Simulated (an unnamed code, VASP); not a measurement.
# Cross-check of C (Diamond) between VASP and the unnamed code

Wanted: the spread between two codes on one cell, functional and k mesh. The cell is taken from a series of runs on this material, whose earlier steps may have relaxed, scaled, displaced or heated it; both programs get it as it stands.

Program: the unnamed code. Level of theory: plane waves, with VASP 6.6.1 beside it; LDA. Results are calculated unless marked as measured.

### 1. The structure

It takes space group Fd-3m (No. 227, cubic). The conventional cell has a = 3.514 Å, b = 3.514 Å, c = 3.514 Å, α = 90.00°, β = 90.00°, γ = 90.00°. C has 4 C at 1.52 Å nearest.

### 2. VASP: single point, LDA, pair 1

With cell and atoms fixed, the geometry can't cause a difference; cores, projectors, grids and the points listed under the comparison can.

Lines of VASP's logs that name or quote its potential files are left out.

INCAR

```
SYSTEM = C
PREC = Accurate
ENCUT = 600
EDIFF = 1E-06
NELM = 120
ISMEAR = 0
SIGMA = 0.01
LREAL = .FALSE.
ALGO = Normal
GGA = PW92
NBANDS = 10
LORBIT = 11
LWAVE = .FALSE.
LCHARG = .FALSE.
ISIF = 2
LASPH = .TRUE.
GGA_COMPAT = .FALSE.
EFERMI = MIDGAP
```

POSCAR

```
C
1.0
    0.0000000000      1.7569949407      1.7569949407
    1.7569949407      0.0000000000      1.7569949407
    1.7569949407      1.7569949407      0.0000000000
C
2
Direct
    1.0000000000      1.0000000000      0.0000000000
    0.2500000000      0.2500000000      0.2500000000
```

KPOINTS

```
Automatic mesh
0
Gamma
12 12 12
0 0 0
```

Potentials, in the order of the species: C (LDA family, release 64).

Launch:

```bash
$ mpirun -np 1 vasp_std
```

Numbers of over 12 decimals in the logs are rounded to 6 here.

Output:

```text
[banner, memory and clock lines left out]
running    1 mpi-ranks, on    1 nodes
 distrk:  each k-point on    1 cores,    1 groups
 distr:  one band on    1 cores,    1 groups

 POSCAR found type information on POSCAR C
 POSCAR found :  1 types and       2 ions
|                                                                             |
|               ----> ADVICE to this user running VASP <----                  |
|                                                                             |
|     You enforced a specific xc type in the INCAR file but a different       |
|     [... a line on the potential file left out ...]
|     I HOPE YOU KNOW WHAT YOU ARE DOING!                                     |
|                                                                             |

 LDA part: xc-table for (Slater(with rela. corr.)+PW92), standard interpolation
 POSCAR, INCAR and KPOINTS ok, starting setup
 FFT: planning ... GRIDC
 FFT: planning ... GRID_SOFT
 FFT: planning ... GRID
 WAVECAR not read
 entering main loop
       N       E                     dE             d eps       ncg     rms          rms(c)
DAV:   1    -0.346976120898E+00   -0.34698E+00   -0.53803E+03  1464   0.892E+02
DAV:   2    -0.207630567690E+02   -0.20416E+02   -0.19699E+02  1962   0.135E+02
DAV:   3    -0.211770880984E+02   -0.41403E+00   -0.41335E+00  1682   0.153E+01
DAV:   4    -0.211779712615E+02   -0.88316E-03   -0.88310E-03  1558   0.843E-01
DAV:   5    -0.211779724118E+02   -0.11503E-05   -0.11503E-05  1644   0.307E-02    0.600E+00
DAV:   6    -0.205071168425E+02    0.67086E+00   -0.38546E-01  1492   0.462E+00    0.348E+00
DAV:   7    -0.202741915469E+02    0.23293E+00   -0.45141E-01  1568   0.501E+00    0.775E-01
DAV:   8    -0.202740609948E+02    0.13055E-03   -0.95296E-03  1528   0.883E-01    0.266E-02
DAV:   9    -0.202740488280E+02    0.12167E-04   -0.33933E-05  1600   0.500E-02    0.195E-02
DAV:  10    -0.202740501722E+02   -0.13442E-05   -0.17556E-06  1548   0.121E-02    0.458E-03
DAV:  11    -0.202740501082E+02    0.63951E-07   -0.55990E-08   796   0.200E-03
   1 F= -.20274050E+02 E0= -.20274050E+02  d E =0.000000E+00
```

Hardware: 1 MPI rank of Intel Xeon Platinum 8488C (Sapphire Rapids), shared host.

OUTCAR, selected parts (step 2):

```text
ion  position               nearest neighbor table
   1  0.000  0.000  0.000-   2 1.52   2 1.52   2 1.52   2 1.52
   2  0.250  0.250  0.250-   1 1.52   1 1.52   1 1.52   1 1.52

  LATTYP: Found a face centered cubic cell.
 ALAT       =     3.5139898814

 Subroutine GETGRP returns: Found 48 space group operations
 (whereof 24 operations were pure point group operations)

The static configuration has the point symmetry T_d .
 The point group associated with its full space group is O_h .

 Found     72 irreducible k-points:

   k-points           NKPTS =     72   k-points in BZ     NKDIM =     72   number of bands    NBANDS=     10

   dimension x,y,z NGX =    20 NGY =   20 NGZ =   20
   dimension x,y,z NGXF=    40 NGYF=   40 NGZF=   40

   ENCUT  =  600.0 eV  44.10 Ry    6.64 a.u.   4.96  4.96  4.96*2*pi/ulx,y,z

   NELECT =       8.0000    total number of electrons

 k-points in reciprocal lattice and weights: Automatic mesh
   0.00000000  0.00000000  0.00000000       0.001
   0.08333333  0.00000000  0.00000000       0.005
   0.16666667  0.00000000  0.00000000       0.005
   0.25000000  0.00000000  0.00000000       0.005
   0.33333333  0.00000000  0.00000000       0.005
   0.41666667  0.00000000  0.00000000       0.005
   0.50000000  0.00000000  0.00000000       0.002
   0.08333333  0.08333333  0.00000000       0.003
   0.16666667  0.08333333  0.00000000       0.014
[...]
-0.33333333  0.50000000  0.16666667       0.007
  -0.25000000  0.50000000  0.25000000       0.003

 average (electrostatic) potential at core
       1 -48.8608       2 -48.8608

 E-fermi :  12.4988

 k-point     1 :       0.0000    0.0000    0.0000
  band No.  band energies     occupation
      1     -11.5397      2.00000
      2      10.3781      2.00000
      3      10.3781      2.00000
      4      10.3781      2.00000
      5      16.0502      0.00000
      6      16.0502      0.00000
      7      16.0502      0.00000
      8      24.9712      0.00000
      9      29.9890      0.00000
    ...

 k-point     2 :       0.0833    0.0000    0.0000
  band No.  band energies     occupation
      1     -11.3418      2.00000
      2       9.1217      2.00000
      3      10.0403      2.00000
      4      10.0403      2.00000
      5      16.4918      0.00000
      6      16.4918      0.00000
      7      16.8214      0.00000
      8      25.0666      0.00000
      9      30.3015      0.00000
    ...

 k-point     3 :       0.1667    0.0000    0.0000
  band No.  band energies     occupation
      1     -10.7502      2.00000
      2       6.5343      2.00000
      3       9.3103      2.00000
      4       9.3103      2.00000
      5      17.4443      0.00000
      6      17.4443      0.00000
      7      18.0523      0.00000
      8      25.3341      0.00000
      9      30.9544      0.00000
    ...

  Total        0.4974043      0.4974043      0.4974043     -0.0000000     -0.0000000      0.0000000
  in kB       73.4646829     73.4646829     73.4646829     -0.0000000     -0.0000000      0.0000000
  external PRESSURE =      73.4646829 kB  Pullay stress =       0.0000000 kB

  energy-cutoff  :      600.00
  volume of cell :       10.85
      direct lattice vectors                 reciprocal lattice vectors
     0.000000000  1.756994941  1.756994941    -0.284576801  0.284576801  0.284576801
     1.756994941  0.000000000  1.756994941     0.284576801 -0.284576801  0.284576801
     1.756994941  1.756994941  0.000000000     0.284576801  0.284576801 -0.284576801

 POSITION                                       TOTAL-FORCE (eV/Angst)
 -----------------------------------------------------------------------------------
      0.00000      0.00000      0.00000        -0.000000     -0.000000     -0.000000
      0.87850      0.87850      0.87850         0.000000      0.000000      0.000000
 -----------------------------------------------------------------------------------
    total drift:                                0.000000      0.000000      0.000000

  FREE ENERGIE OF THE ION-ELECTRON SYSTEM (eV)
  ---------------------------------------------------
  free  energy   TOTEN  =       -20.2740501082 eV

  energy  without entropy=      -20.2740501082  energy(sigma->0) =      -20.27405011

 total charge
# of ion       s       p       d       tot
------------------------------------------
    1        0.825   1.802   0.000   2.627
    2        0.825   1.802   0.000   2.627
--------------------------------------------------
tot          1.650   3.605   0.000   5.254

[... 3 further parts left out ...]
```

The run ends at a pressure of 7.35 GPa.

### 3. The unnamed code: single point, LDA, pair 1

The unnamed code runs on its default PAW (the set named soft_2) files.

The same cell, functional (in two slightly different forms) and mesh now go to the unnamed code, which takes its cutoff from its data sets.

input.yaml

```yaml
crystal:
  lattice:
    - [0.0, 1.7569949407, 1.7569949407]
    - [1.7569949407, 0.0, 1.7569949407]
    - [1.7569949407, 1.7569949407, 0.0]
  atoms:
    - { symbol: C, position: [0.0, 0.0, 0.0] }
    - { symbol: C, position: [0.25, 0.25, 0.25] }
kpoints:
  mp_grid: { grid: [12, 12, 12] }
hamiltonian:
  xc: lda
scf:
  occupations: { method: fixed }
  lower_state_search: "off"
output:
  forces: true
  stress: true
  eigenvalues: true
```

Launch:

```bash
$ dft run input.yaml --threads 8 --pin off --max-ram 16384MiB --backend cpu --events-out ev --progress --plain --runs-dir out
```

Output:

```text
Engine: dft, aarch64-unknown-linux-gnu
Pseudopotentials: kind: paw
Pseudopotential: C, paw, valence charge 4, recommended cutoff 420 eV (normal), C.paw
Functional definition: SPW92
  exchange = slater_x
  correlation = pw_c
Crystal: 2 atoms, lattice volume = 10.848 Å³
Basis set: ecut = 420 eV, 181 PW (Γ)
Bands: 8, of which v1, the nominal top of the filled ones, is band 4 counted from 1 (3 counted from 0)
Symmetry: 48 space group operations
Space group: Fd-3m (ITA 227), of the structure as read, at distance tolerance 2.2e-5 Å
k-points: 72 of 1728
Non-local potential: C, projectors of the file, l = 0: 2, l = 1: 2, l = 2: 1
PAW form: soft (Blöchl's): semilocal exchange-correlation on the pseudo side does not see the compensation charge
PAW frozen core: C, regenerated for the run's functional, and the local potential with it (the file was generated under x = pbe(κ = 0.804, μ = 0.219515), c = pbe(β = 0.066725))
PAW one-centre angular grid: C, 110 points (default); XC on 64 Gauss nodes
Initial density: superposition of atomic densities (neutral atoms: chi_scale 0, normalization atom), corrected by the library's trained network
Initial wavefunctions: pseudopotential atomic-orbital guess
Functional: x = slater, c = lda
SCF iter   1: F=—  HF=-485.982384 eV  |F-HF|=—  |Δ(HF+E_count)|=         —  Δρ=7.70e-3  dr2=2.52e-3  ethr=1.77e-3  ⟨swp⟩=3.9  Hψ=3413  notcnv=0  defer=114
preconditioner: auto → none  [insulator: Δε(μ)=4.223 eV  Ē_g=20.144 eV  n_scr=0 (ndim 8)  ℏωp=31.9 eV  f_vac=0.000  ε∞_Penn≈3.5]
SCF iter   2: F=—  HF=-485.981734 eV  |F-HF|=—  |Δ(HF+E_count)|=   6.49e-4  Δρ=3.63e-3  dr2=5.16e-4  ethr=3.14e-5  ⟨swp⟩=1.3  Hψ=1172  notcnv=0  defer=113
SCF iter   3: F=—  HF=-485.981592 eV  |F-HF|=—  |Δ(HF+E_count)|=   1.43e-4  Δρ=1.19e-4  dr2=6.97e-7  ethr=6.45e-6  ⟨swp⟩=1.5  Hψ=620  notcnv=0  defer=139
SCF iter   4: F=—  HF=-485.981592 eV  |F-HF|=—  |Δ(HF+E_count)|=   6.74e-7  Δρ=2.38e-5  dr2=3.36e-8  ethr=8.72e-9  ⟨swp⟩=2.3  Hψ=847  notcnv=0
iter 5 did not close the SCF: its close was put off for the readings that it lacked (scf_convergence_deferred on its scf_iter line)
SCF iter   5: F=-485.981592 eV  HF=-485.981592 eV  |F-HF|=5.68e-9  |Δ(HF+E_count)|=   1.09e-9  Δρ=1.04e-5  dr2=9.89e-9  ethr=4.20e-10  ⟨swp⟩=2.0  Hψ=864  notcnv=0
SCF iter   6: F=-485.981592 eV  HF=-485.981592 eV  |F-HF|=9.63e-10  |Δ(HF+E_count)|=   3.42e-9  Δρ=4.22e-6  dr2=1.66e-9  ethr=1.24e-10  ⟨swp⟩=2.8  Hψ=2632  notcnv=0
SCF 1 converged in 6 iterations: F = -485.981592 eV  dr2 = 1.66e-9
  greatest PAW one-centre occupation: 0.643 electrons in one spin orbital (limit 2), on the C atom at site 1 (counted from 0), in its partial waves of l = 0
SCF converged after 6 iterations
Free energy (F): -485.981592 eV
Harris-Foulkes:  -485.981592 eV  (|F-HF|=9.63e-10)
Internal energy: -485.981592 eV  (E = F + TS)
E sigma→0 (E₀):  -485.981592 eV
Fermi energy:    13.881257 eV
--- Per-component energies (eV) ---
  E_band       = 37.537483
  E_kinetic    = 187.580582
  E_local      = -121.144564  (includes V_loc(G=0)·N_el)
  E_nonlocal   = 55.992812
  E_hartree    = 25.958255
  E_xc         = -97.492771
  E_vxc        = -121.398117  (∫ρ·V_xc dr)
  E_paw        = -183.816818  (= ΣΔE_a)
  E_vpaw       = -15.409374  (= ΣTr[D̂ρ^β])
  E_aug_tail   = 0.000018  (compensation charges beyond the density's cutoff)
  E_ewald      = -353.184772
  E_core_change = 0.125665  (= ΣΔE_core)
  E_smearing   = -0.000000  (= −TS)
  E_closure    = -0.000000  (closes the sum)
  Σ components = -485.981592   (vs F -485.981592, Δ=0.00e0)
--- Forces (eV/Å), atoms counted from 1 ---
  atom   1  C     -0.00000000    -0.00000000     0.00000000
  atom   2  C     -0.00000000     0.00000000     0.00000000
  max |Σ_I F_I| component: 3.70e-17 eV/Å
--- Stress (GPa, compression-positive) ---
        7.257855      -0.000000       0.000000
        0.000000       7.257855      -0.000000
        0.000000      -0.000000       7.257855
  P = ⅓ Tr σ = 7.2579 GPa (72.579 kbar)
--- Band table (eV; the first three rows and the last of 72) ---
  k-point 0: bands = ["-8.0534", "13.8813", "13.8813", "13.8813", "19.5478", "19.5478", "19.5478", "28.4066"]
  k-point 1: bands = ["-7.8556", "12.6192", "13.5416", "13.5416", "19.9888", "19.9888", "20.3164", "28.5044"]
  k-point 2: bands = ["-7.2641", "10.0289", "12.8079", "12.8079", "20.9397", "20.9397", "21.5444", "28.7785"]
  k-point 71: bands = ["1.8484", "1.8484", "5.1232", "5.1232", "24.5301", "24.5301", "26.7806", "26.7806"]
```

Run time: 0.23 s. Hardware: 8 threads of Arm Neoverse V2, shared host; peak memory 0.23 GiB.

Reading the cycles: dr2 is the Hartree energy of the density residual (eV), the measure of convergence; HF is the Harris–Foulkes estimate of the energy, which meets the free energy F at convergence.

The run ends at a pressure of 7.26 GPa.

### 4. Side by side

Known differences besides the potentials themselves: fixed occupations in the unnamed code, narrow Gaussian smearing in VASP; the cutoff is 420 eV in the unnamed code and 600 eV in VASP; VASP's log shows a relativistic correction to its local exchange, the unnamed code's none. Total energies have different zeros and are not compared.

The two programs side by side:

```
              quantity  unnamed  VASP  difference
        pressure (GPa)    7.26   7.35       -0.09
gap on the k mesh (eV)   4.237  4.241      -0.005
```

A gap on the mesh is an upper bound, since the band edges may lie between its points.

### 5. VASP: single point, LDA, pair 2

With cell and atoms fixed, the geometry can't cause a difference; cores, projectors, grids and the points listed under the comparison can. The cell compared in this pair holds 10.68 Å³, against 10.85 Å³ for the pair before.

INCAR is that of step 2.

POSCAR

```
C
1.0
    0.0000000000      1.7480305248      1.7480305248
    1.7480305248      0.0000000000      1.7480305248
    1.7480305248      1.7480305248      0.0000000000
C
2
Direct
    0.0000000000      0.0000000000      0.0000000000
    0.2500000000      0.2500000000      0.2500000000
```

KPOINTS is that of step 2.

Launch:

```bash
$ mpirun -np 1 vasp_std
```

Output:

```text
[banner, memory and clock lines left out]
running    1 mpi-ranks, on    1 nodes
[...]
[... a notice as in an earlier step ...]

 LDA part: xc-table for (Slater(with rela. corr.)+PW92), standard interpolation
 POSCAR, INCAR and KPOINTS ok, starting setup
[...]
entering main loop
       N       E                     dE             d eps       ncg     rms          rms(c)
DAV:   1    -0.314910009041E+00   -0.31491E+00   -0.54624E+03  1468   0.899E+02
DAV:   2    -0.208142676160E+02   -0.20499E+02   -0.19589E+02  1984   0.136E+02
DAV:   3    -0.212013200435E+02   -0.38705E+00   -0.38623E+00  1702   0.150E+01
DAV:   4    -0.212020823407E+02   -0.76230E-03   -0.76227E-03  1606   0.776E-01
[...]
DAV:   9    -0.202615415347E+02    0.13405E-04   -0.35888E-05  1582   0.511E-02    0.198E-02
DAV:  10    -0.202615428469E+02   -0.13121E-05   -0.17876E-06  1554   0.123E-02    0.470E-03
DAV:  11    -0.202615427853E+02    0.61603E-07   -0.55864E-08   792   0.201E-03
   1 F= -.20261543E+02 E0= -.20261543E+02  d E =0.000000E+00
```

From OUTCAR (step 5):

```text
  Total        1.0112665      1.0112665      1.0112665     -0.0000000      0.0000000     -0.0000000
  in kB      151.6698191    151.6698191    151.6698191     -0.0000000      0.0000000     -0.0000000
  external PRESSURE =     151.6698191 kB  Pullay stress =       0.0000000 kB

 POSITION                                       TOTAL-FORCE (eV/Angst)
 -----------------------------------------------------------------------------------
      0.00000      0.00000      0.00000         0.000000      0.000000      0.000000
      0.87402      0.87402      0.87402        -0.000000     -0.000000     -0.000000
 -----------------------------------------------------------------------------------
    total drift:                               -0.000000      0.000000      0.000000

  FREE ENERGIE OF THE ION-ELECTRON SYSTEM (eV)
  ---------------------------------------------------
  free  energy   TOTEN  =       -20.2615427853 eV

  energy  without entropy=      -20.2615427853  energy(sigma->0) =      -20.26154279

[... 1 part as in an earlier step ...]

[... 2 further parts left out ...]
[key lines of the parts left out:]
E-fermi :  12.7516
```

The run ends at a pressure of 15.17 GPa.

[end of part 1 of 2]

[Lines on the potential files, build, host, timing and source positions are cut from VASP's logs without a mark.]

[Logs are printed without paths, hosts, clocks, repeated set-up lines and the standing remarks that a program may print on its own settings, such as how far it seeks lower states.]

[Hosts, paths, dates, database ids (printed as entryN), source tags and the programs' standing remarks are cut or masked in the printed files.]

[VASP runs that did not converge can be left out without a line of their own.]
